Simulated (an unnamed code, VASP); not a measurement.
# Cross-check of Si2Ni between VASP and the unnamed code, part 2 of 2

One calculation is typed for both programs; each brings its own data sets. How far apart do they land? The cell is taken from a series of runs on this material, whose earlier steps may have relaxed, scaled, displaced or heated it; both programs get it as it stands.

VASP 6.6.1 and the unnamed code.

So far: The starting structure; VASP: zone-centre phonons, PBEsol.

**3. The unnamed code: zone-centre phonons, PBEsol**

Level of this step: the unnamed code beside VASP: Kohn-Sham DFT, plane waves, PBEsol (unnamed code).

The unnamed code runs on its PAW soft_1 files.

The same cell, functional, mesh and smearing now go to the unnamed code, which takes its cutoff from its data sets.

input.yaml reads:

```yaml
crystal:
  lattice:
    - [0.0250350465, 2.7236545298, 2.6536518559]
    - [2.7236545298, 0.0250350465, 2.6536518559]
    - [2.7486895763, 2.7486895763, 0.0]
  atoms:
    - { symbol: Si, position: [0.2478919818, 0.2478919818, 0.2521080182] }
    - { symbol: Si, position: [0.7521080182, 0.7521080182, 0.7478919818] }
    - { symbol: Ni, position: [0.0, 0.0, 0.0] }
kpoints:
  mp_grid: { grid: [16, 16, 16] }
hamiltonian:
  xc: pbesol
  pseudopotentials: { kind: paw, paw: { folder: soft_1 }, xc_functional: pbe }
scf:
  occupations: { method: methfessel_paxton, width: 0.2 }
output:
  eigenvalues: true
phonons:
  method: dfpt
```

Started as:

```sh
> dft run input.yaml --threads 4 --pin off --max-ram 10240MiB --backend cpu --events-out ev --progress --plain --runs-dir out
```

Numbers of over 12 decimals in the logs are rounded to 6 here.

The program printed:

```text
zone centre: on kpoints.mp_grid the ground state, and the responses unless they are solved on pairs of k-points, stand on 1098 of the mesh's 4096 k-points, reduced under 2 symmetry operations, with k and −k counted as one. Each operation leaves every solved displacement unchanged or reverses it
Engine: dft, aarch64-unknown-linux-gnu
Pseudopotentials: kind: paw
Pseudopotential: Si, paw, valence charge 4, recommended cutoff 420 eV (normal), soft_1/Si.paw
Pseudopotential: Ni, paw, valence charge 18, recommended cutoff 420 eV (normal), soft_1/Ni.paw
Functional definition: PBEsol
  exchange = pbesol_x
  correlation = pbesol_c
Crystal: 3 atoms, lattice volume = 39.368 Å³
Basis set: ecut = 420 eV, 757 PW (Γ), exchange–correlation on 54×54×54 points (8 copies of the dense FFT grid, shifted against one another)
Bands: 17, of which v1, the nominal top of the filled ones, is band 13 counted from 1 (12 counted from 0)
Symmetry: 8 space group operations
k-points: 1098 of 4096 (irreducible under 2 space group operations, time reversal used)
Non-local potential: Si, projectors of the file, l = 0: 2, l = 1: 2, l = 2: 1
Non-local potential: Ni, projectors of the file, l = 0: 3, l = 1: 2, l = 2: 3, l = 3: 1
PAW form: soft (Blöchl's): semilocal exchange-correlation on the pseudo side does not see the compensation charge
PAW frozen core: Si, regenerated for the run's functional, and the local potential with it (the file was generated under x = pbe(κ = 0.804, μ = 0.219515), c = pbe(β = 0.066725))
PAW frozen core: Ni, regenerated for the run's functional, and the local potential with it (the file was generated under x = pbe(κ = 0.804, μ = 0.219515), c = pbe(β = 0.066725))
PAW one-centre angular grid: Si, 110 points (default); XC on 64 Gauss nodes
PAW one-centre angular grid: Ni, 590 points (default); XC on 64 Gauss nodes
Initial density: superposition of atomic densities (chi_scale 0.1, normalization cell, long waves kept (reshape's long-wave potential 0.00 eV rms))
Initial wavefunctions: pseudopotential atomic-orbital guess
Functional: x = pbesol(κ = 0.804, μ = 0.123457), c = pbesol(β = 0.046)
SCF iter   1: F=—  HF=-7050.184816 eV  |F-HF|=—  |Δ(HF+E_count)|=         —  Δρ=8.52e-2  dr2=3.81e0  ethr=3.10e-3  ⟨swp⟩=5.3  Hψ=95076  notcnv=0
preconditioner: auto → Kerker (q_TF=auto, 2.546 Å⁻¹)  [metal: Δε(μ)=0.012 eV  Ē_g=8.859 eV  σ=0.200 eV  W_gap=0.05  n_scr=14 (ndim 8)  ℏωp=25.1 eV  f_vac=0.000  D(μ)=0.80/eV (n_scr^D=0)]
SCF iter   2: F=—  HF=-7049.667813 eV  |F-HF|=—  |Δ(HF+E_count)|=   5.17e-1  S|Δr|=    0.00e0  Δρ=3.91e-2  dr2=1.08e0  ethr=3.10e-3  ⟨swp⟩=2.4  Hψ=33623  notcnv=0  defer=17
SCF iter   3: F=—  HF=-7049.355951 eV  |F-HF|=—  |Δ(HF+E_count)|=   3.12e-1  S|Δr|=    0.00e0  Δρ=2.35e-2  dr2=2.33e-1  ethr=3.10e-3  ⟨swp⟩=2.8  Hψ=35892  notcnv=0  defer=17
SCF iter   4: F=—  HF=-7049.320302 eV  |F-HF|=—  |Δ(HF+E_count)|=   3.56e-2  S|Δr|=    0.00e0  Δρ=9.73e-3  dr2=2.78e-2  ethr=8.96e-4  ⟨swp⟩=2.0  Hψ=31101  notcnv=0  defer=13
SCF iter   5: F=—  HF=-7049.319893 eV  |F-HF|=—  |Δ(HF+E_count)|=   4.08e-4  S|Δr|=    0.00e0  Δρ=4.68e-3  dr2=7.88e-3  ethr=1.07e-4  ⟨swp⟩=2.2  Hψ=26590  notcnv=0  defer=9
SCF iter   6: F=—  HF=-7049.319466 eV  |F-HF|=—  |Δ(HF+E_count)|=   4.27e-4  S|Δr|=    0.00e0  Δρ=2.28e-3  dr2=1.99e-3  ethr=3.03e-5  ⟨swp⟩=1.0  Hψ=18665  notcnv=0  defer=9
SCF iter   7: F=—  HF=-7049.319284 eV  |F-HF|=—  |Δ(HF+E_count)|=   1.82e-4  S|Δr|=    0.00e0  Δρ=3.37e-4  dr2=4.92e-5  ethr=7.64e-6  ⟨swp⟩=1.0  Hψ=18773  notcnv=0  defer=9
SCF iter   8: F=—  HF=-7049.319285 eV  |F-HF|=—  |Δ(HF+E_count)|=   9.77e-7  S|Δr|=    0.00e0  Δρ=2.86e-5  dr2=3.85e-7  ethr=1.89e-7  ⟨swp⟩=2.5  Hψ=27785  notcnv=0  defer=9
SCF iter   9: F=—  HF=-7049.319302 eV  |F-HF|=—  |Δ(HF+E_count)|=   1.67e-5  S|Δr|=    0.00e0  Δρ=6.27e-6  dr2=1.22e-8  ethr=1.48e-9  ⟨swp⟩=2.0  Hψ=27967  notcnv=0  defer=9
SCF iter  10: F=—  HF=-7049.319302 eV  |F-HF|=—  |Δ(HF+E_count)|=   1.28e-9  S|Δr|=    0.00e0  Δρ=8.50e-7  dr2=1.32e-10  ethr=4.69e-11  ⟨swp⟩=2.5  Hψ=30744  notcnv=0  defer=9
SCF iter  11: F=—  HF=-7049.319302 eV  |F-HF|=—  |Δ(HF+E_count)|=  7.82e-11  S|Δr|=    0.00e0  Δρ=2.28e-7  dr2=2.12e-11  ethr=1.00e-12  ⟨swp⟩=6.2  Hψ=91419  notcnv=0
SCF iter  12: F=-7049.319302 eV  HF=-7049.319302 eV  |F-HF|=2.73e-12  |Δ(HF+E_count)|=  9.09e-13  S|Δr|=    0.00e0  Δρ=5.16e-8  dr2=8.18e-13  ethr=1.00e-12  ⟨swp⟩=5.2  Hψ=76654  notcnv=0
SCF 1 converged in 12 iterations: F = -7049.319302 eV  dr2 = 8.18e-13
  greatest PAW one-centre occupation: 1.000 electrons in one spin orbital (limit 2), on the Ni atom at site 2 (counted from 0), in its partial waves of l = 1
DFPT response loops at Γ: preconditioner auto → Kerker (q_TF=auto, 2.546 Å⁻¹) (partly filled bands, converged f_vac=0.000); β = 1.00, the filter's whole step (`scf.mixing.beta` (0.50) is not read by the response loops under this deck's `scf.mixing.preconditioner`; to damp them name `kerker` or `kerker_dos`, under which they read `scf.mixing.beta`, and type it under 1.00, their step now; both keys bind the ground state too); Broyden in place of MSR1
SCF converged after 12 iterations
Stability not checked: this state was not tested for a lower state beside it, because cold or Methfessel-Paxton smearing, or corrected tetrahedra, fill the levels in a way that the test cannot read (fill_not_monotonic; see scf.lower_state_search)
Free energy (F): -7049.319302 eV
Harris-Foulkes:  -7049.319302 eV  (|F-HF|=2.73e-12)
Internal energy: -7049.319030 eV  (E = F + TS)
E sigma→0 (E₀):  -7049.319234 eV
Entropy (-TS):   -0.000272 eV (-0.091 meV/atom)
Fermi energy:    13.160587 eV
--- Per-component energies (eV) ---
  E_band       = -346.299377
  E_kinetic    = 429.647851
  E_local      = -4201.951414  (includes V_loc(G=0)·N_el)
  E_nonlocal   = -75.405851
  E_hartree    = 2171.493737
  E_xc         = -228.382422
  E_vxc        = -246.881579  (∫ρ·V_xc dr)
  E_paw        = -2614.213049  (= ΣΔE_a)
  E_vpaw       = -594.696871  (= ΣTr[D̂ρ^β])
  E_aug_tail   = 0.000953  (compensation charges beyond the density's cutoff)
  E_ewald      = -2530.769245
  E_core_change = 0.260411  (= ΣΔE_core)
  E_smearing   = -0.000272  (= −TS)
  E_closure    = -0.000000  (closes the sum)
  Σ components = -7049.319302   (vs F -7049.319302, Δ=0.00e0)
--- Band table (eV; the first three rows and the last of 1098) ---
  k-point 0: bands = [... 9 lower, 9.6674, 12.8938, 14.6676, 14.9178, 15.1008, 15.1276, 15.4552, 15.5872]
  k-point 1: bands = [... 9 lower, 9.6557, 12.7981, 14.0145, 14.5097, 14.6718, 15.7260, 15.8777, 16.2402]
  k-point 2: bands = [... 9 lower, 9.6257, 12.2068, 13.7261, 14.0674, 14.1290, 16.1579, 16.1713, 17.1172]
  k-point 1097: bands = [... 9 lower, 9.5175, 9.5641, 9.7390, 10.0363, 12.6459, 14.4210, 20.9557, 21.3794]
--- Phonons (Γ-DFPT): 4 representative perturbations + reference, on 1098 of 4096 k-points (Σ response iterations 18) ---
  k mesh reduced under 2 symmetry operations, with k and −k counted as one. Each operation leaves every solved displacement unchanged or reverses it
  ASR residual: 2.847e-5 → 0.000e0 eV/Å²; symmetrization residual: 1.634e-6 eV/Å²
  ASR residual per site (eV/Å²): 6.83e-6 6.83e-6 2.85e-5
  Γ frequencies (cm⁻¹): 0.00 0.00 0.00 298.66 304.51 307.07 316.62 325.85 347.25
  non-analytic LO–TO correction: not included (Born effective charges unavailable; polar crystals: no LO–TO splitting at Γ)
```

Run time: 91 s. Hardware: 4 threads of Arm Neoverse V2, shared host; peak memory 2.3 GiB.

**4. Comparison**

Known differences besides the potentials themselves: the data sets hold 26 valence electrons in the unnamed code (on its PAW soft_1 files) and 18 in VASP; the cutoff is 420 eV in the unnamed code and 600 eV in VASP; the unnamed code makes its cores anew for this functional, VASP keeps those of its PBE data sets. Total energies have different zeros and are not compared.

Compared:

```csv
quantity,unnamed code,VASP,difference
optical mode 1 (cm⁻¹),298.7,299.7,-0.33 %
optical mode 2 (cm⁻¹),304.5,305.2,-0.23 %
optical mode 3 (cm⁻¹),307.1,306.6,+0.17 %
optical mode 4 (cm⁻¹),316.6,317.3,-0.20 %
optical mode 5 (cm⁻¹),325.9,325.5,+0.11 %
optical mode 6 (cm⁻¹),347.2,346.7,+0.16 %
```

Modes are paired by rising frequency, not by their patterns, so a pair may set unlike modes beside each other; they are those without the splitting of longitudinal modes.

**5. What came out**

- r.m.s. difference of the optical zone-centre modes, each program's sorted by frequency (zone-centre phonons, PBEsol): 0.66 cm⁻¹

**Reading.** The r.m.s. difference of the optical zone-centre modes, each program's sorted by frequency is 0.66 cm⁻¹ (zone-centre phonons, PBEsol). The data sets hold unlike numbers of valence electrons (26 in the unnamed code and 18 in VASP), so part of the differences may come from the potentials. How closely two codes agree says nothing of how well the functional describes the real material.

[Lines on the potential files, build, host, timing and source positions are cut from VASP's logs without a mark.]

[Logs are printed without paths, hosts, clocks, repeated set-up lines and the standing remarks that a program may print on its own settings, such as how far it seeks lower states.]

[Hosts, paths, dates, database ids (printed as entryN), source tags and the programs' standing remarks are cut or masked in the printed files.]

[VASP runs that did not converge can be left out without a line of their own.]
